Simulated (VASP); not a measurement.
## Lanthanum with and without spin-orbit coupling

Aim: run bands, DOS and a relaxation of Lanthanum twice, without and with spin-orbit coupling. All runs use PBE. Left out of this account: 1 further run (fields: a reference on another mesh). The start is a cell from a database of measured crystal structures.

Program: VASP 6.6.1. Level of theory: PBE; plane waves and PAW (La), in the first sound run; inputs show where later runs differ. Results are calculated unless marked as measured.

This is a report of a sequence of runs, with most program output left out.

### 1. Starting point

The structure is hexagonal, space group P6_3/mmc (No. 194). Conventional cell: a = 3.770 Å, b = 3.770 Å, c = 12.159 Å, α = 90.00°, β = 90.00°, γ = 120.00°. Nearest to La lie 12 La at 3.74 to 3.77 Å. Nearest to La lie 12 La at 3.74 to 3.77 Å.

### 2. Bands along the symmetry lines (PBE)

The mesh alone shows little of the dispersion and can miss band extrema, so KPOINTS_OPT adds a path through the symmetry points after the self-consistent cycle. PBE, the usual starting point, adds the gradient of the density.

Input file INCAR:

```
SYSTEM = La
PREC = Accurate
ENCUT = 400
EDIFF = 1E-06
NELM = 100
ISMEAR = -1
SIGMA = 0.05
LREAL = .FALSE.
ALGO = Normal
GGA = PE
NBANDS = 36
LASPH = .TRUE.
LORBIT = 11
LWAVE = .FALSE.
LCHARG = .FALSE.
KPAR = 4
```

Input file POSCAR:

```
La
1.0
    3.7700000000      0.0000000000      0.0000000000
   -1.8850000000      3.2649157723      0.0000000000
    0.0000000000      0.0000000000     12.1590000000
La
4
Direct
    0.0000000000      0.0000000000      0.0000000000
    0.0000000000      0.0000000000      0.5000000000
    0.3333333333      0.6666666667      0.7500000000
    0.6666666667      0.3333333333      0.2500000000
```

Input file KPOINTS:

```
Automatic mesh
0
Gamma
8 8 3
0 0 0
```

Input file KPOINTS_OPT:

```
Line mode
16
Line-mode
Reciprocal
  0.00000000   0.00000000   0.00000000 GAMMA
  0.50000000   0.00000000   0.00000000 M

  0.50000000   0.00000000   0.00000000 M
  0.33333333   0.33333333   0.00000000 K

  0.33333333   0.33333333   0.00000000 K
  0.00000000   0.00000000   0.00000000 GAMMA

  0.00000000   0.00000000   0.00000000 GAMMA
  0.00000000   0.00000000   0.50000000 A

  0.00000000   0.00000000   0.50000000 A
  0.50000000   0.00000000   0.50000000 L

  0.50000000   0.00000000   0.50000000 L
  0.33333333   0.33333333   0.50000000 H

  0.33333333   0.33333333   0.50000000 H
  0.00000000   0.00000000   0.50000000 A

  0.50000000   0.00000000   0.50000000 L
  0.50000000   0.00000000   0.00000000 M

  0.33333333   0.33333333   0.00000000 K
  0.33333333   0.33333333   0.50000000 H
```

The projector-augmented-wave data sets are La (PBE family, release 64).

The run is started by

```bash
mpirun -np 4 vasp_std
```

The job ended after 7.1 min (4 MPI ranks of AMD EPYC 7R43, shared host; peak memory 1.1 GiB).

The k-mesh is coarse for a metal. Spin-orbit coupling is off here; with elements this heavy it splits and shifts levels by tenths of an eV or more.

This step gave:

* SCF cycles: 17
* electrons: 44
* bands: 36
* irreducible k-points: 20
* symmetry operations: 24
* free energy (TOTEN): -19.57 eV
* energy at zero smearing: -19.54 eV
* Fermi energy: 7.809 eV
* pressure: -0.1667 GPa
* metallic: yes

Electronic bands along the path, in eV, zero at the Fermi level; # counts the bands kept:

```
          point     #3     #4     #5     #6     #7     #8    #9   #10
              Γ  -1.88  -1.75   0.49   0.61   1.24   1.24  1.25  1.29
0.47 of the way  -1.19  -0.82  -0.30  -0.11   0.17   0.21  0.68  0.83
              M  -1.53  -1.07  -0.67  -0.30  -0.21   0.42  0.92  1.19
0.47 of the way  -1.02  -0.52  -0.43  -0.23  -0.11   0.02  0.47  0.85
              K  -0.65  -0.50  -0.50   0.00   0.16   0.16  0.83  0.90
0.47 of the way  -0.99  -0.47  -0.44  -0.33   0.10   0.30  0.32  0.32
              Γ  -1.88  -1.75   0.49   0.61   1.24   1.24  1.25  1.29
0.53 of the way  -1.72  -1.68   0.57   0.85   1.03   1.26  1.26  1.33
              A  -1.68  -1.68   0.78   0.78   1.21   1.21  1.30  1.30
0.53 of the way  -0.96  -0.96  -0.30  -0.30   0.32   0.32  0.78  0.78
              L  -1.39  -1.39  -1.06  -1.06   0.63   0.63  1.24  1.24
0.47 of the way  -0.97  -0.97  -0.77  -0.77   0.41   0.41  0.84  0.84
              H  -0.36  -0.36  -0.04  -0.04  -0.03  -0.03  0.85  0.85
0.47 of the way  -0.67  -0.67  -0.26  -0.26   0.03   0.03  0.44  0.44
              A  -1.68  -1.68   0.78   0.78   1.21   1.21  1.30  1.30
      jump to L  -1.39  -1.39  -1.06  -1.06   0.63   0.63  1.24  1.24
0.47 of the way  -1.47  -1.21  -0.86  -0.83   0.40   0.44  1.26  1.26
              M  -1.53  -1.07  -0.67  -0.30  -0.21   0.42  0.92  1.19
      jump to K  -0.65  -0.50  -0.50   0.00   0.16   0.16  0.83  0.90
0.53 of the way  -0.56  -0.29  -0.29  -0.13   0.11   0.11  0.84  0.88
              H  -0.36  -0.36  -0.04  -0.04  -0.03  -0.03  0.85  0.85
```

There is no gap at this level.

### 3. Band structure (PBE + SOC)

This step: PBE, spin-orbit coupling; plane waves and PAW (La) (VASP 6.6.1).

The mesh alone shows little of the dispersion and can miss band extrema, so KPOINTS_OPT adds a path through the symmetry points after the self-consistent cycle. Spin-orbit coupling needs spinors and the noncollinear program, where each band holds one electron.

INCAR: that of step 2 with these lines changed.

```diff
@@ -10,4 +10,9 @@
 GGA = PE
-NBANDS = 36
+LNONCOLLINEAR = .TRUE.
+MAGMOM = 0 0 0 0 0 0 0 0 0 0 0 0
+NBANDS = 56
+GGA_COMPAT = .FALSE.
 LASPH = .TRUE.
+LSORBIT = .TRUE.
+LMAXMIX = 6
 LORBIT = 11
```

POSCAR is that of step 2.

KPOINTS is that of step 2.

KPOINTS_OPT is that of step 2.

The run is started by

```bash
mpirun -np 4 vasp_ncl
```

The job ended after 24 min (4 MPI ranks; peak memory 2.6 GiB).

Numbers from this step:

```
bands                   : 56
free energy (TOTEN)     : -20.76 eV
energy at zero smearing : -20.73 eV
Fermi energy            : 7.804 eV
pressure                : -0.2323 GPa
```

On-site spin-orbit energy by atom:

| atom | on-site spin-orbit energy (eV) |
| --- | --- |
| La1 | -0.597 |
| La2 | -0.597 |
| La3 | -0.600 |
| La4 | -0.600 |

The electronic bands at the labelled points (eV, zero at the Fermi level; # counts the bands kept):

| point | #9 | #10 | #11 | #12 | #13 | #14 | #15 | #16 |
| --- | --- | --- | --- | --- | --- | --- | --- | --- |
| Γ | 0.49 | 0.49 | 0.61 | 0.61 | 1.18 | 1.19 | 1.24 | 1.24 |
| 0.47 of the way | -0.30 | -0.30 | -0.10 | -0.10 | 0.14 | 0.14 | 0.23 | 0.23 |
| M | -0.67 | -0.67 | -0.30 | -0.30 | -0.21 | -0.21 | 0.42 | 0.42 |
| 0.47 of the way | -0.43 | -0.43 | -0.23 | -0.23 | -0.10 | -0.10 | 0.03 | 0.03 |
| K | -0.50 | -0.50 | -0.01 | -0.01 | 0.14 | 0.14 | 0.18 | 0.18 |
| 0.47 of the way | -0.42 | -0.42 | -0.33 | -0.33 | 0.10 | 0.10 | 0.29 | 0.29 |
| Γ | 0.49 | 0.49 | 0.61 | 0.61 | 1.18 | 1.18 | 1.24 | 1.24 |
| 0.53 of the way | 0.57 | 0.57 | 0.86 | 0.86 | 1.03 | 1.03 | 1.20 | 1.20 |
| A | 0.78 | 0.78 | 0.78 | 0.78 | 1.21 | 1.21 | 1.21 | 1.21 |
| 0.53 of the way | -0.30 | -0.30 | -0.30 | -0.30 | 0.33 | 0.33 | 0.33 | 0.33 |
| L | -1.06 | -1.06 | -1.06 | -1.06 | 0.63 | 0.63 | 0.63 | 0.63 |
| 0.47 of the way | -0.77 | -0.77 | -0.76 | -0.76 | 0.38 | 0.38 | 0.43 | 0.43 |
| H | -0.11 | -0.11 | -0.08 | -0.08 | 0.00 | 0.00 | 0.05 | 0.05 |
| 0.47 of the way | -0.26 | -0.26 | -0.25 | -0.25 | 0.03 | 0.03 | 0.03 | 0.03 |
| A | 0.78 | 0.78 | 0.78 | 0.78 | 1.21 | 1.21 | 1.21 | 1.21 |
| jump to L | -1.06 | -1.06 | -1.06 | -1.06 | 0.63 | 0.63 | 0.63 | 0.63 |
| 0.47 of the way | -0.86 | -0.86 | -0.83 | -0.83 | 0.40 | 0.40 | 0.44 | 0.44 |
| M | -0.67 | -0.67 | -0.30 | -0.30 | -0.21 | -0.21 | 0.42 | 0.42 |
| jump to K | -0.50 | -0.50 | -0.01 | -0.01 | 0.14 | 0.14 | 0.18 | 0.18 |
| 0.53 of the way | -0.28 | -0.28 | -0.14 | -0.14 | 0.10 | 0.10 | 0.14 | 0.14 |
| H | -0.11 | -0.11 | -0.08 | -0.08 | 0.00 | 0.00 | 0.05 | 0.05 |

There is no gap at this level. Without the coupling there was no gap either. The run took 3.4 times the core time, with 56 spinor bands against 36.

Of the bands kept, 8 cross the Fermi level on this path (spinor bands, one electron each).

### 4. Total and projected DOS (PBE)

This step: PBE; plane waves and PAW (La) (VASP 6.6.1).

Here the states are counted by energy and projected on the atoms.

Input file INCAR:

```
SYSTEM = La
PREC = Accurate
ENCUT = 400
EDIFF = 1E-06
NELM = 100
ISMEAR = -5
SIGMA = 0.05
LREAL = .FALSE.
ALGO = Normal
GGA = PE
NBANDS = 36
LASPH = .TRUE.
LORBIT = 11
LWAVE = .FALSE.
LCHARG = .FALSE.
KPAR = 4
NEDOS = 2001
```

POSCAR is that of step 3.

KPOINTS is that of step 3.

The run is started by

```bash
mpirun -np 4 vasp_std
```

The job ended after 56 s (4 MPI ranks; peak memory 0.9 GiB).

With tetrahedra the forces and stress of a metal are not exact derivatives of the energy.

This step gave:

```yaml
scf_cycles: 16
bands: 36
free_energy_toten: -19.55 eV
fermi_energy: 7.847 eV
pressure: -0.1576 GPa
dos_at_the_fermi_level: 7.848 states/eV/cell
```

The density of states has structure finer than the step of the table below, so its rows give means over 0.25 eV, whole bins alone (the curve runs from -12.0 to 0.925 eV). Peaks (eV: height): total -1.198: 8.80, -0.796: 8.41, 0.065: 10.6, 0.638: 10.8, 0.868: 9.54; La d -1.198: 2.62, -0.796: 2.75, 0.065: 3.40, 0.638: 3.19, 0.868: 2.46; La f 0.638: 2.23.

States under -12.0 eV and over 0.9 eV are left out. Density of states against energy, zero at the Fermi level; means over each step; values in states/eV/cell:

```csv
energy (eV),total,La d,La f
-3.50,0,0,0
-3.25,0.00494,0,0
-3.00,0.135,8.8e-6,0
-2.75,0.345,0.00191,0
-2.50,0.369,0.00619,0
-2.25,0.599,0.0152,1.8e-4
-2.00,0.909,0.0585,0.00235
-1.75,3.07,0.640,0.0179
-1.50,6.48,1.62,0.0608
-1.25,7.92,2.24,0.125
-1.00,7.34,2.31,0.166
-0.75,6.88,2.33,0.206
-0.50,6.26,2.26,0.263
-0.25,5.56,1.94,0.343
0.00,6.99,2.28,0.674
0.25,7.16,2.29,0.955
0.50,7.20,2.24,1.29
0.75,8.84,2.47,2.03
```

Of the states within 0.3 eV of the Fermi level, the largest shares in the PAW spheres are La d 33 % and La f 10 %. The rest lies in smaller channels or between the spheres.

### 5. Density of states (PBE + SOC)

This step: PBE, spin-orbit coupling; plane waves and PAW (La) (VASP 6.6.1).

INCAR: that of step 4 with these lines changed.

```diff
@@ -10,4 +10,9 @@
 GGA = PE
-NBANDS = 36
+LNONCOLLINEAR = .TRUE.
+MAGMOM = 0 0 0 0 0 0 0 0 0 0 0 0
+NBANDS = 56
+GGA_COMPAT = .FALSE.
 LASPH = .TRUE.
+LSORBIT = .TRUE.
+LMAXMIX = 6
 LORBIT = 11
```

POSCAR is that of step 4.

KPOINTS is that of step 4.

The run is started by

```bash
mpirun -np 4 vasp_ncl
```

It took 4.3 min on 4 MPI ranks; peak memory 2.4 GiB; 17 min of CPU time.

This step gave:

| Property | Result |
| --- | --- |
| SCF cycles | 17 |
| bands | 56 |
| free energy (TOTEN) | -20.74 eV |
| Fermi energy | 7.842 eV |
| pressure | -0.2202 GPa |
| DOS at the Fermi level | 7.817 states/eV/cell |

On-site spin-orbit energy by atom:

```
atom  on-site spin-orbit energy (eV)
 La1                          -0.597
 La2                          -0.597
 La3                          -0.600
 La4                          -0.600
```

The density of states has structure finer than the step of the table below, so its rows give means over 0.5 eV, whole bins alone (the curve runs from -12.0 to -0.006 eV). Peaks (eV: height): total -1.20: 8.91, -0.80: 8.30; La d -1.20: 2.64, -1.03: 2.66, -0.80: 2.72, -0.41: 2.38; La s -1.43: 0.437, -0.80: 0.253; La f -0.23: 0.416; La p -1.03: 0.196, -0.80: 0.211, -0.23: 0.223.

States under -12.0 eV and over 0.0 eV are left out. Table of density of states by energy, zero at the Fermi level; means over each step; values in states/eV/cell:

```csv
energy (eV),total,La d,La s,La f,La p
-3.5,1.3e-5,0,1.4e-6,0,0
-3.0,0.149,2.6e-4,0.0260,0,0.00247
-2.5,0.403,0.00668,0.0659,7.6e-6,0.0121
-2.0,1.10,0.114,0.136,0.00357,0.0360
-1.5,6.18,1.56,0.379,0.0625,0.132
-1.0,7.62,2.38,0.271,0.172,0.173
-0.5,6.25,2.21,0.0873,0.263,0.184
```

The DOS at the Fermi level goes from 7.85 to 7.82 states/eV/cell, a number that is sensitive to the mesh. The run took 4.6 times the core time, with 56 spinor bands against 36. Of the states within 0.3 eV of the Fermi level, the largest shares in the PAW spheres are La d 34 % and La f 8 %. The rest lies in smaller channels or between the spheres.

### 6. Full relaxation (PBE)

This step: PBE; plane waves and PAW (La) (VASP 6.6.1).

Last, the cell itself: ISIF = 3 frees volume, shape and positions, first without the coupling.

Input file INCAR:

```
SYSTEM = La
PREC = Accurate
ENCUT = 400
EDIFF = 1E-06
NELM = 100
ISMEAR = -1
SIGMA = 0.05
LREAL = .FALSE.
ALGO = Normal
GGA = PE
NBANDS = 28
LASPH = .TRUE.
LORBIT = 11
LWAVE = .FALSE.
LCHARG = .FALSE.
KPAR = 4
IBRION = 2
NSW = 60
ISIF = 3
EDIFFG = -0.01
```

POSCAR is that of step 5.

KPOINTS is that of step 5.

The run is started by

```bash
mpirun -np 4 vasp_std
```

The job ended after 2 min (4 MPI ranks; peak memory 0.93 GiB).

The run keeps the 24 symmetry operations of its start, so it cannot find a distortion of lower symmetry.

The steps of the relaxation:

```csv
step,energy less that of the first step (eV),largest force (eV/Å),pressure (GPa),volume (Å³)
1,0.0000,0.0000,-0.17,149.66
2,-0.0005,0.0000,-0.03,148.81
3,-0.0005,0.0000,0.00,148.65
```

```
conventional cell, symmetrised  before   after  change
                         a (Å)   3.770   3.762  -0.2 %
                         b (Å)   3.770   3.762  -0.2 %
                         c (Å)  12.159  12.127  -0.3 %
              volume (Å³/atom)   37.42   37.16  -0.7 %
```

The relaxed structure:

```xyz
4
Lattice="3.7622 0.0000 0.0000 -1.8811 3.2582 0.0000 0.0000 0.0000 12.1268" Properties=species:S:1:pos:R:3 pbc="T T T"
La    0.0000    0.0000    0.0000
La    0.0000    0.0000    6.0634
La    0.0000    2.1721    9.0951
La    1.8811    1.0861    3.0317
```

Numbers from this step:

```
bands                           : 28
free energy (TOTEN)             : -19.57 eV
energy at zero smearing         : -19.54 eV
Fermi energy                    : 7.875 eV
pressure                        : 0.001002 GPa
SCF cycles over all ionic steps : 30
```

It ends with forces that vanish by symmetry and a pressure of 0.00 GPa.

### 7. Full relaxation (PBE + SOC)

This step: PBE, spin-orbit coupling; plane waves and PAW (La) (VASP 6.6.1).

The same relaxation with spinors and spin-orbit coupling.

INCAR: that of step 6 with these lines changed.

```diff
@@ -10,4 +10,9 @@
 GGA = PE
-NBANDS = 28
+LNONCOLLINEAR = .TRUE.
+MAGMOM = 0 0 0 0 0 0 0 0 0 0 0 0
+NBANDS = 56
+GGA_COMPAT = .FALSE.
 LASPH = .TRUE.
+LSORBIT = .TRUE.
+LMAXMIX = 6
 LORBIT = 11
```

POSCAR is that of step 6.

KPOINTS is that of step 6.

The run is started by

```bash
mpirun -np 4 vasp_ncl
```

The job ended after 6.7 min (4 MPI ranks; peak memory 2.4 GiB; 26 min of CPU time).

Step by step:

| step | energy less that of the first step (eV) | largest force (eV/Å) | pressure (GPa) | volume (Å³) |
| --- | --- | --- | --- | --- |
| 1 | 0.0000 | 0.0000 | -0.23 | 149.66 |
| 2 | -0.0010 | 0.0000 | -0.04 | 148.49 |
| 3 | -0.0010 | 0.0000 | 0.02 | 148.19 |

| conventional cell, symmetrised | before | after | change |
| --- | --- | --- | --- |
| a (Å) | 3.770 | 3.758 | -0.3 % |
| b (Å) | 3.770 | 3.758 | -0.3 % |
| c (Å) | 12.159 | 12.113 | -0.4 % |
| volume (Å³/atom) | 37.42 | 37.05 | -1.0 % |

The relaxed structure:

```xyz
4
Lattice="3.7584 0.0000 0.0000 -1.8792 3.2549 0.0000 0.0000 0.0000 12.1133" Properties=species:S:1:pos:R:3 pbc="T T T"
La    0.0000    0.0000    0.0000
La    0.0000    0.0000    6.0567
La    0.0000    2.1699    9.0850
La    1.8792    1.0850    3.0283
```

Numbers from this step:

```yaml
bands: 56
free_energy_toten: -20.76 eV
energy_at_zero_smearing: -20.74 eV
fermi_energy: 7.900 eV
pressure: 0.02046 GPa
scf_cycles_over_all_ionic_steps: 33
```

On-site spin-orbit energy by atom:

```
atom  on-site spin-orbit energy (eV)
 La1                          -0.598
 La2                          -0.598
 La3                          -0.600
 La4                          -0.600
```

The cell ends at 37.05 Å³/atom, -0.3 % from the run without the coupling. The run took 3.3 times the core time, with 56 spinor bands against 28.

The cell shrank by 1.0 % in volume.

### 8. Side by side

| quantity | without | with spin-orbit coupling |
| --- | --- | --- |
| gap (eV) | none | none |
| core minutes, bands | 28 | 97 |
| DOS at the Fermi level (states/eV/cell) | 7.85 | 7.82 |
| core minutes, DOS | 3.7 | 17 |
| relaxed volume (Å³/atom) | 37.16 | 37.05 |
| core minutes, relaxation | 8 | 27 |

### 9. Results

| Property | Result |
| --- | --- |
| gap (eV), without → with | none → none |
| DOS at the Fermi level (states/eV/cell), without → with | 7.85 → 7.82 |
| relaxed volume (Å³/atom), without → with | 37.16 → 37.05 |

What this shows: Lanthanum has no gap with or without spin-orbit coupling. The relaxed volume moves by -0.3 %. The spinor runs cost 3.3 to 4.6 times as much, on a shared host. The k-sampling is coarse for a metal, so the Fermi level, pressures and the shape of the cell carry errors.

[Lines on the potential files, build, host, timing and source positions are cut from VASP's logs without a mark.]

[Logs are printed without paths, hosts, clocks, repeated set-up lines and the standing remarks that a program may print on its own settings, such as how far it seeks lower states.]

[Hosts, paths, dates, database ids (printed as entryN), source tags and the programs' standing remarks are cut or masked in the printed files.]

[A measured line is paired with the nearest computed mode of its activity, which favours agreement.]

[In band tables of VASP the shares of atoms and orbitals are scaled to a sum of 1 inside the atoms' spheres.]
